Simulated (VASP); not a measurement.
# YTiO3 (P6_3/mmc) in VASP: single point with r2SCAN

Aim: the single point of YTiO3 with r2SCAN.

Everything below comes from runs of VASP 6.6.1. Logs are shortened: lines on timing, memory, paths and dates and some standing lists are left out, and cuts for length are marked.

## Step 1: The cell of the first run

The structure is hexagonal, space group P6_3/mmc (No. 194). The conventional cell has a = 3.522 Å, b = 3.522 Å, c = 12.111 Å, α = 90.00°, β = 90.00°, γ = 120.00°. Within 3.1 Å of Y (site symmetry -3m) lie 8 O at 2.28 to 3.03 Å. Ti (site symmetry -6m2) has 5 O at 1.99 to 2.03 Å within 2.6 Å. Within 2.6 Å of O (site symmetry 3m) lie 1 Ti at 1.99 Å and 3 Y at 2.28 Å. O (site symmetry -6m2) has 3 Ti at 2.03 Å within 2.7 Å.

## Step 2: Single point, r2SCAN, collinear spin

File POSCAR:

```
YTiO3
1.0
    3.5219600731      0.0000000000      0.0000000000
   -1.7609800366      3.0501068944      0.0000000000
    0.0000000000      0.0000000000     12.1108460000
Y Ti O
2 2 6
Direct
    0.0000000000      0.0000000000      0.0000000000
    0.0000000000      0.0000000000      0.5000000000
    0.3333333300      0.6666666700      0.2500000000
    0.6666666700      0.3333333300      0.7500000000
    0.6666666700      0.3333333300      0.9142200000
    0.3333333300      0.6666666700      0.4142200000
    0.3333333300      0.6666666700      0.0857800000
    0.6666666700      0.3333333300      0.5857800000
    0.0000000000      0.0000000000      0.7500000000
    0.0000000000      0.0000000000      0.2500000000
```

File INCAR.step1:

```
PREC     = Accurate       # precision mode
ENCUT    = 660            # plane-wave cutoff, eV
ISMEAR   = 0              # smearing method
SIGMA    = 0.1            # smearing width, eV
LREAL    = False          # projectors in reciprocal space
LASPH    = True           # aspherical terms in the spheres
NELM     = 200            # most SCF steps
ISPIN    = 2              # spin polarisation
MAGMOM   = 0 0 1 1 0 0 0 0 0 0 # initial moments
LMAXMIX  = 4              # l up to which the mixer works
NBANDS   = 56             # bands
GGA      = PE             # functional
ALGO     = Normal         # electronic algorithm
EDIFF    = 1E-5           # SCF threshold, eV
LWAVE    = True           # write WAVECAR
LCHARG   = False          # write CHGCAR
GGA_COMPAT= False
```

File INCAR.step2:

```
PREC     = Accurate       # precision mode
ENCUT    = 660            # plane-wave cutoff, eV
EDIFF    = 1E-6           # SCF threshold, eV
ISMEAR   = 0              # smearing method
SIGMA    = 0.1            # smearing width, eV
LREAL    = False          # projectors in reciprocal space
LASPH    = True           # aspherical terms in the spheres
NELM     = 200            # most SCF steps
ALGO     = Normal         # electronic algorithm
ISIF     = 2              # what is computed and relaxed
LWAVE    = False          # write WAVECAR
LCHARG   = False          # write CHGCAR
ISPIN    = 2              # spin polarisation
MAGMOM   = 0 0 1 1 0 0 0 0 0 0 # initial moments
LORBIT   = 11             # projections on sites
LMAXMIX  = 4              # l up to which the mixer works
METAGGA  = R2SCAN         # meta-GGA
LMIXTAU  = True         
NBANDS   = 56             # bands
ISTART   = 1            
GGA_COMPAT= False
```

File KPOINTS:

```
regular mesh
0
Gamma
  6 6 2
```

Potentials or basis: VASP PAW PBE potentials, release 64 (Y_sv, Ti_sv, O).

Started as:

```bash
cat potpaw_PBE.64/Y_sv/POTCAR potpaw_PBE.64/Ti_sv/POTCAR potpaw_PBE.64/O/POTCAR > POTCAR
cp INCAR.step1 INCAR
mpirun -np 1 vasp_std > vasp.out
cp INCAR.step2 INCAR
mpirun -np 1 vasp_std > vasp.out
```

OUTCAR:

```text
PREC = Accurate
   ENCUT = 660
   EDIFF = 1E-6
   ISMEAR = 0
   LREAL = False
   LASPH = True
   NELM = 200
   ISIF = 2
   ISPIN = 2
   LORBIT = 11
   METAGGA = R2SCAN
   ISTART = 1

 ion  position               nearest neighbor table
   1  0.000  0.000  0.000-   5 2.28   7 2.28   5 2.28   7 2.28   5 2.28   7 2.28   9 3.03  10 3.03

   2  0.000  0.000  0.500-   6 2.28   8 2.28   8 2.28   6 2.28   8 2.28   6 2.28   9 3.03  10 3.03

   3  0.333  0.667  0.250-   6 1.99   7 1.99  10 2.03  10 2.03  10 2.03
   4  0.667  0.333  0.750-   5 1.99   8 1.99   9 2.03   9 2.03   9 2.03
   5  0.667  0.333  0.914-   4 1.99   1 2.28   1 2.28   1 2.28
   6  0.333  0.667  0.414-   3 1.99   2 2.28   2 2.28   2 2.28
   7  0.333  0.667  0.086-   3 1.99   1 2.28   1 2.28   1 2.28
   8  0.667  0.333  0.586-   4 1.99   2 2.28   2 2.28   2 2.28
   9  0.000  0.000  0.750-   4 2.03   4 2.03   4 2.03   1 3.03   2 3.03
  10  0.000  0.000  0.250-   3 2.03   3 2.03   3 2.03   1 3.03   2 3.03

  LATTYP: Found a hexagonal cell.
 ALAT       =     3.5219600731
 C/A-ratio  =     3.4386664666

  Lattice vectors:

 A1 = (   3.5219600731,   0.0000000000,   0.0000000000)
 A2 = (  -1.7609800366,   3.0501068944,   0.0000000000)
 A3 = (   0.0000000000,   0.0000000000,  12.1108460000)

Analysis of symmetry for initial positions (statically):
=====================================================================
 Subroutine PRICEL returns:
 Original cell was already a primitive cell.

 Routine SETGRP: Setting up the symmetry group for a
 hexagonal supercell.

 Subroutine GETGRP returns: Found 24 space group operations
 (whereof 12 operations were pure point group operations)
 out of a pool of 24 trial point group operations.

The static configuration has the point symmetry D_3d.
 The point group associated with its full space group is D_6h.

Analysis of symmetry for dynamics (positions and initial velocities):
=====================================================================
 Subroutine PRICEL returns:
 Original cell was already a primitive cell.

 Routine SETGRP: Setting up the symmetry group for a
 hexagonal supercell.

 Subroutine GETGRP returns: Found 24 space group operations
 (whereof 12 operations were pure point group operations)
 out of a pool of 24 trial point group operations.

The dynamic configuration has the point symmetry D_3d.
 The point group associated with its full space group is D_6h.

Analysis of structural, dynamic, and magnetic symmetry:
=====================================================================
 Subroutine PRICEL returns:
 Original cell was already a primitive cell.

 Routine SETGRP: Setting up the symmetry group for a
 hexagonal supercell.

 Subroutine GETGRP returns: Found 24 space group operations
 (whereof 12 operations were pure point group operations)
 out of a pool of 24 trial point group operations.

The overall configuration has the point symmetry D_3d.
 The point group associated with its full space group is D_6h.

 Subroutine INISYM returns: Found 24 space group operations
 (whereof 12 operations are pure point group operations),
 and found     1 'primitive' translations

----------------------------------------------------------------------------------------

                                     Primitive cell

  volume of cell :     130.0990

  direct lattice vectors                    reciprocal lattice vectors
     3.521960073  0.000000000  0.000000000     0.283932804  0.163928681  0.000000000
    -1.760980037  3.050106894  0.000000000     0.000000000  0.327857362  0.000000000
     0.000000000  0.000000000 12.110846000     0.000000000  0.000000000  0.082570615

  length of vectors
     3.521960073  3.521960073 12.110846000     0.327857362  0.327857362  0.082570615

  position of ions in fractional coordinates (direct lattice)
     0.000000000  0.000000000  0.000000000
     0.000000000  0.000000000  0.500000000
[... 66 lines left out ...]
   total plane-waves  NPLWV =  97200
   dimension x,y,z NGX =    30 NGY =   30 NGZ =  108
   dimension x,y,z NGXF=    60 NGYF=   60 NGZF=  216
   ions per type =               2   2   6
   NGX,Y,Z   is equivalent  to a cutoff of  14.16, 14.16, 14.83 a.u.
   NGXF,Y,Z  is equivalent  to a cutoff of  28.32, 28.32, 29.65 a.u.
 SYSTEM =  unknown system
   PREC   = accura    normal or accurate (medium, high low for compatibility)
   ISTART =      1    job   : 0-new  1-cont  2-samecut
   ICHARG =      0    charge: 1-file 2-atom 10-const
   ISPIN  =      2    spin polarized calculation?
   LNONCOLLINEAR =      F non collinear calculations
   LSORBIT =      F    spin-orbit coupling
   LASPH  =      T    aspherical Exc in radial PAW
   ENCUT  =  660.0 eV  48.51 Ry    6.96 a.u.   7.38  7.38 25.37*2*pi/ulx,y,z
   NELM   =    200;   NELMIN=  2; NELMDL=  0     # of ELM steps
   EDIFF  = 0.1E-05   stopping-criterion for ELM
   LREAL  =      F    real-space projection
[... 7 lines left out ...]
   TEBEG  =    0.0;   TEEND  =   0.0 temperature during run
   PSTRESS=    0.0 pullay stress
   NELECT =      82.0000    total number of electrons
   NUPDOWN=      -1.0000    fix difference up-down
   EMIN   =  10.00;   EMAX   =-10.00  energy-range for DOS
   EFERMI =   0.00;   METHOD = LEGACY
   ISMEAR =     0;   SIGMA  =   0.10  broadening in eV -4-tet -1-fermi 0-gaus
   EFERMI_NEDOS =   21; number of points for ismear=-14 and -15
   IALGO  =     38    algorithm
   IMIX   =      4    mixing-type and parameters
     AMIX     =   0.40;   BMIX     =  1.00
     AMIX_MAG =   1.60;   BMIX_MAG =  1.00
  volume/ion in A,a.u.               =      13.01        87.80
  Fermi-wavevector in a.u.,A,eV,Ry     =   1.403637  2.652489 26.806153  1.970197
  Thomas-Fermi vector in A             =   2.526279
   LORBIT       =     11    0 simple, 1 ext, 2 COOP (PROOUT), +10 PAW based schemes
   METAGGA = R2SCAN    functional components
   LHFCALC =     F    Hartree Fock is set to
   AEXX    =    0.0000 exact exchange contribution
   IVDW    =     0    specifies the selected vdW correction
   LEPSILON=     F    determine dielectric tensor
   LRPA    =     F    only Hartree local field effects (RPA)
 spin polarized calculation
 Gauss-broadening in eV      SIGMA  =   0.10
  energy-cutoff  :      660.00
  volume of cell :      130.10
 maximum number of plane-waves:      5049
 NGX is ok and might be reduce to    30
   NGX = 15   NGY = 15   NGZ = 51

 number of electron      82.0000016 magnetization       0.0021071

 Free energy of the ion-electron system (eV)
  ---------------------------------------------------
  ext. energy  EPLUGINS =         0.00000000
  ---------------------------------------------------
  free energy    TOTEN  =      -137.36296648 eV

  energy without entropy =     -137.35212160  energy(sigma->0) =     -137.35754404

 E-fermi :   6.9183     XC(G=0): -11.4476

 val. band max:        6.7022226919   @ k =   0.5000   0.0000   0.0000
 cond. band min:       6.9415714025   @ k =   0.3333   0.3333   0.5000
 fundamental gap:      0.2393487106
 Fermi energy:         6.9182739626

 spin component 1

 k-point     1 :       0.0000    0.0000    0.0000
  band No.  band energies     occupation
      1     -54.3665      1.00000
      2     -54.3665      1.00000
      3     -38.4064      1.00000
      4     -38.4063      1.00000
      5     -29.9093      1.00000
      6     -29.9077      1.00000
[... 773 lines left out ...]
     52       9.6663      0.00000
     53       9.8648      0.00000
 Fermi energy:         6.9182739626

 spin component 2

 k-point     1 :       0.0000    0.0000    0.0000
  band No.  band energies     occupation
      1     -54.3653      1.00000
      2     -54.3653      1.00000
      3     -38.4064      1.00000
      4     -38.4062      1.00000
      5     -29.9077      1.00000
      6     -29.9061      1.00000
[... 773 lines left out ...]
     52       9.6663      0.00000
     53       9.8649      0.00000
 [bands above 53 left out]

------------------------ aborting loop because EDIFF is reached ----------------------------------------

  FORCE on cell =-STRESS in cart. coord.  units (eV):
  Direction    XX          YY          ZZ          XY          YZ          ZX
  --------------------------------------------------------------------------------------
  -------------------------------------------------------------------------------------
  Total       -3.2223334     -3.2223334     -4.2411973      0.0000000      0.0000000     -0.0000000
  in kB      -39.6832360    -39.6832360    -52.2306087      0.0000000      0.0000000     -0.0000000
  external PRESSURE =     -43.8656936 kB  Pullay stress =       0.0000000 kB

 VOLUME and BASIS-vectors are now :
 -----------------------------------------------------------------------------
  energy-cutoff  :      660.00
  volume of cell :      130.10
      direct lattice vectors                 reciprocal lattice vectors
     3.521960073  0.000000000  0.000000000     0.283932804  0.163928681  0.000000000
    -1.760980037  3.050106894  0.000000000     0.000000000  0.327857362  0.000000000
     0.000000000  0.000000000 12.110846000     0.000000000  0.000000000  0.082570615

 POSITION                                       TOTAL-FORCE (eV/Angst)
 -----------------------------------------------------------------------------------
      0.00000      0.00000      0.00000         0.000000      0.000000     -0.000000
      0.00000      0.00000      6.05542         0.000000      0.000000     -0.000000
     -0.00000      2.03340      3.02771         0.000000     -0.000000      0.000000
      1.76098      1.01670      9.08313        -0.000000      0.000000      0.000000
      1.76098      1.01670     11.07198        -0.000000      0.000000      0.024467
     -0.00000      2.03340      5.01655         0.000000     -0.000000      0.024467
     -0.00000      2.03340      1.03887        -0.000000     -0.000000     -0.024467
      1.76098      1.01670      7.09429        -0.000000      0.000000     -0.024467
      0.00000      0.00000      9.08313         0.000000      0.000000      0.000000
      0.00000      0.00000      3.02771         0.000000     -0.000000      0.000000
 -----------------------------------------------------------------------------------
    total drift:                               -0.000000      0.000000      0.000000

  FREE ENERGIE OF THE ION-ELECTRON SYSTEM (eV)
  ---------------------------------------------------
  free  energy   TOTEN  =      -137.3629664785 eV

  energy  without entropy=     -137.3521215986  energy(sigma->0) =     -137.35754404

 total charge

# of ion       s       p       d       f       tot
--------------------------------------------------
    1        2.165   6.494   0.923   0.157   9.739
    2        2.165   6.494   0.923   0.157   9.739
    3        2.173   6.190   1.778   0.000  10.141
    4        2.173   6.190   1.778   0.000  10.141
    5        1.562   3.549   0.000   0.000   5.111
    6        1.562   3.549   0.000   0.000   5.111
    7        1.562   3.549   0.000   0.000   5.111
    8        1.562   3.549   0.000   0.000   5.111
    9        1.559   3.480   0.000   0.000   5.038
   10        1.559   3.480   0.000   0.000   5.038
--------------------------------------------------
tot         18.041  46.525   5.401   0.314  70.281

 magnetization (x)

# of ion       s       p       d       f       tot
--------------------------------------------------
    1       -0.000   0.000   0.000   0.000   0.000
    2       -0.000   0.000   0.000   0.000   0.000
    3        0.000   0.000   0.001   0.000   0.001
    4        0.000   0.000   0.001   0.000   0.001
    5        0.000   0.000   0.000   0.000   0.000
    6        0.000   0.000   0.000   0.000   0.000
    7        0.000   0.000   0.000   0.000   0.000
    8        0.000   0.000   0.000   0.000   0.000
    9       -0.000  -0.000   0.000   0.000  -0.000
   10       -0.000  -0.000   0.000   0.000  -0.000
--------------------------------------------------
tot          0.000  -0.000   0.002   0.000   0.002
```

It took 46 min on 1 thread of Intel Xeon 8259CL, shared host; peak memory 0.57 GiB.

What came out:

| Property | Result |
| --- | --- |
| Free energy | -137.3630 eV |
| Pressure | -4.4 GPa |
| Largest force | 0.024 eV/Å |
| Band gap on the k mesh | zero (filled and empty bands overlap) |
| Net moment | 0.00 μB per cell |
| Valence electrons inside the program's atomic spheres | Y 9.74; Ti 10.14; O 5.11, 5.04 (each value once) |

Forces on the atoms (eV/Å):
```
Y    0.000  0.000  0.000
Y    0.000  0.000  0.000
Ti   0.000  0.000  0.000
Ti   0.000  0.000  0.000
O    0.000  0.000  0.024
O    0.000  0.000  0.024
O    0.000  0.000 -0.024
O    0.000  0.000 -0.024
O    0.000  0.000  0.000
O    0.000  0.000  0.000
```

Caveat: the cell stands under tension; the PAW data sets were made with another functional, which shifts forces and pressure a little; semilocal functionals often make such compounds metallic where correlation or magnetic order opens a gap, which also shifts bond lengths.
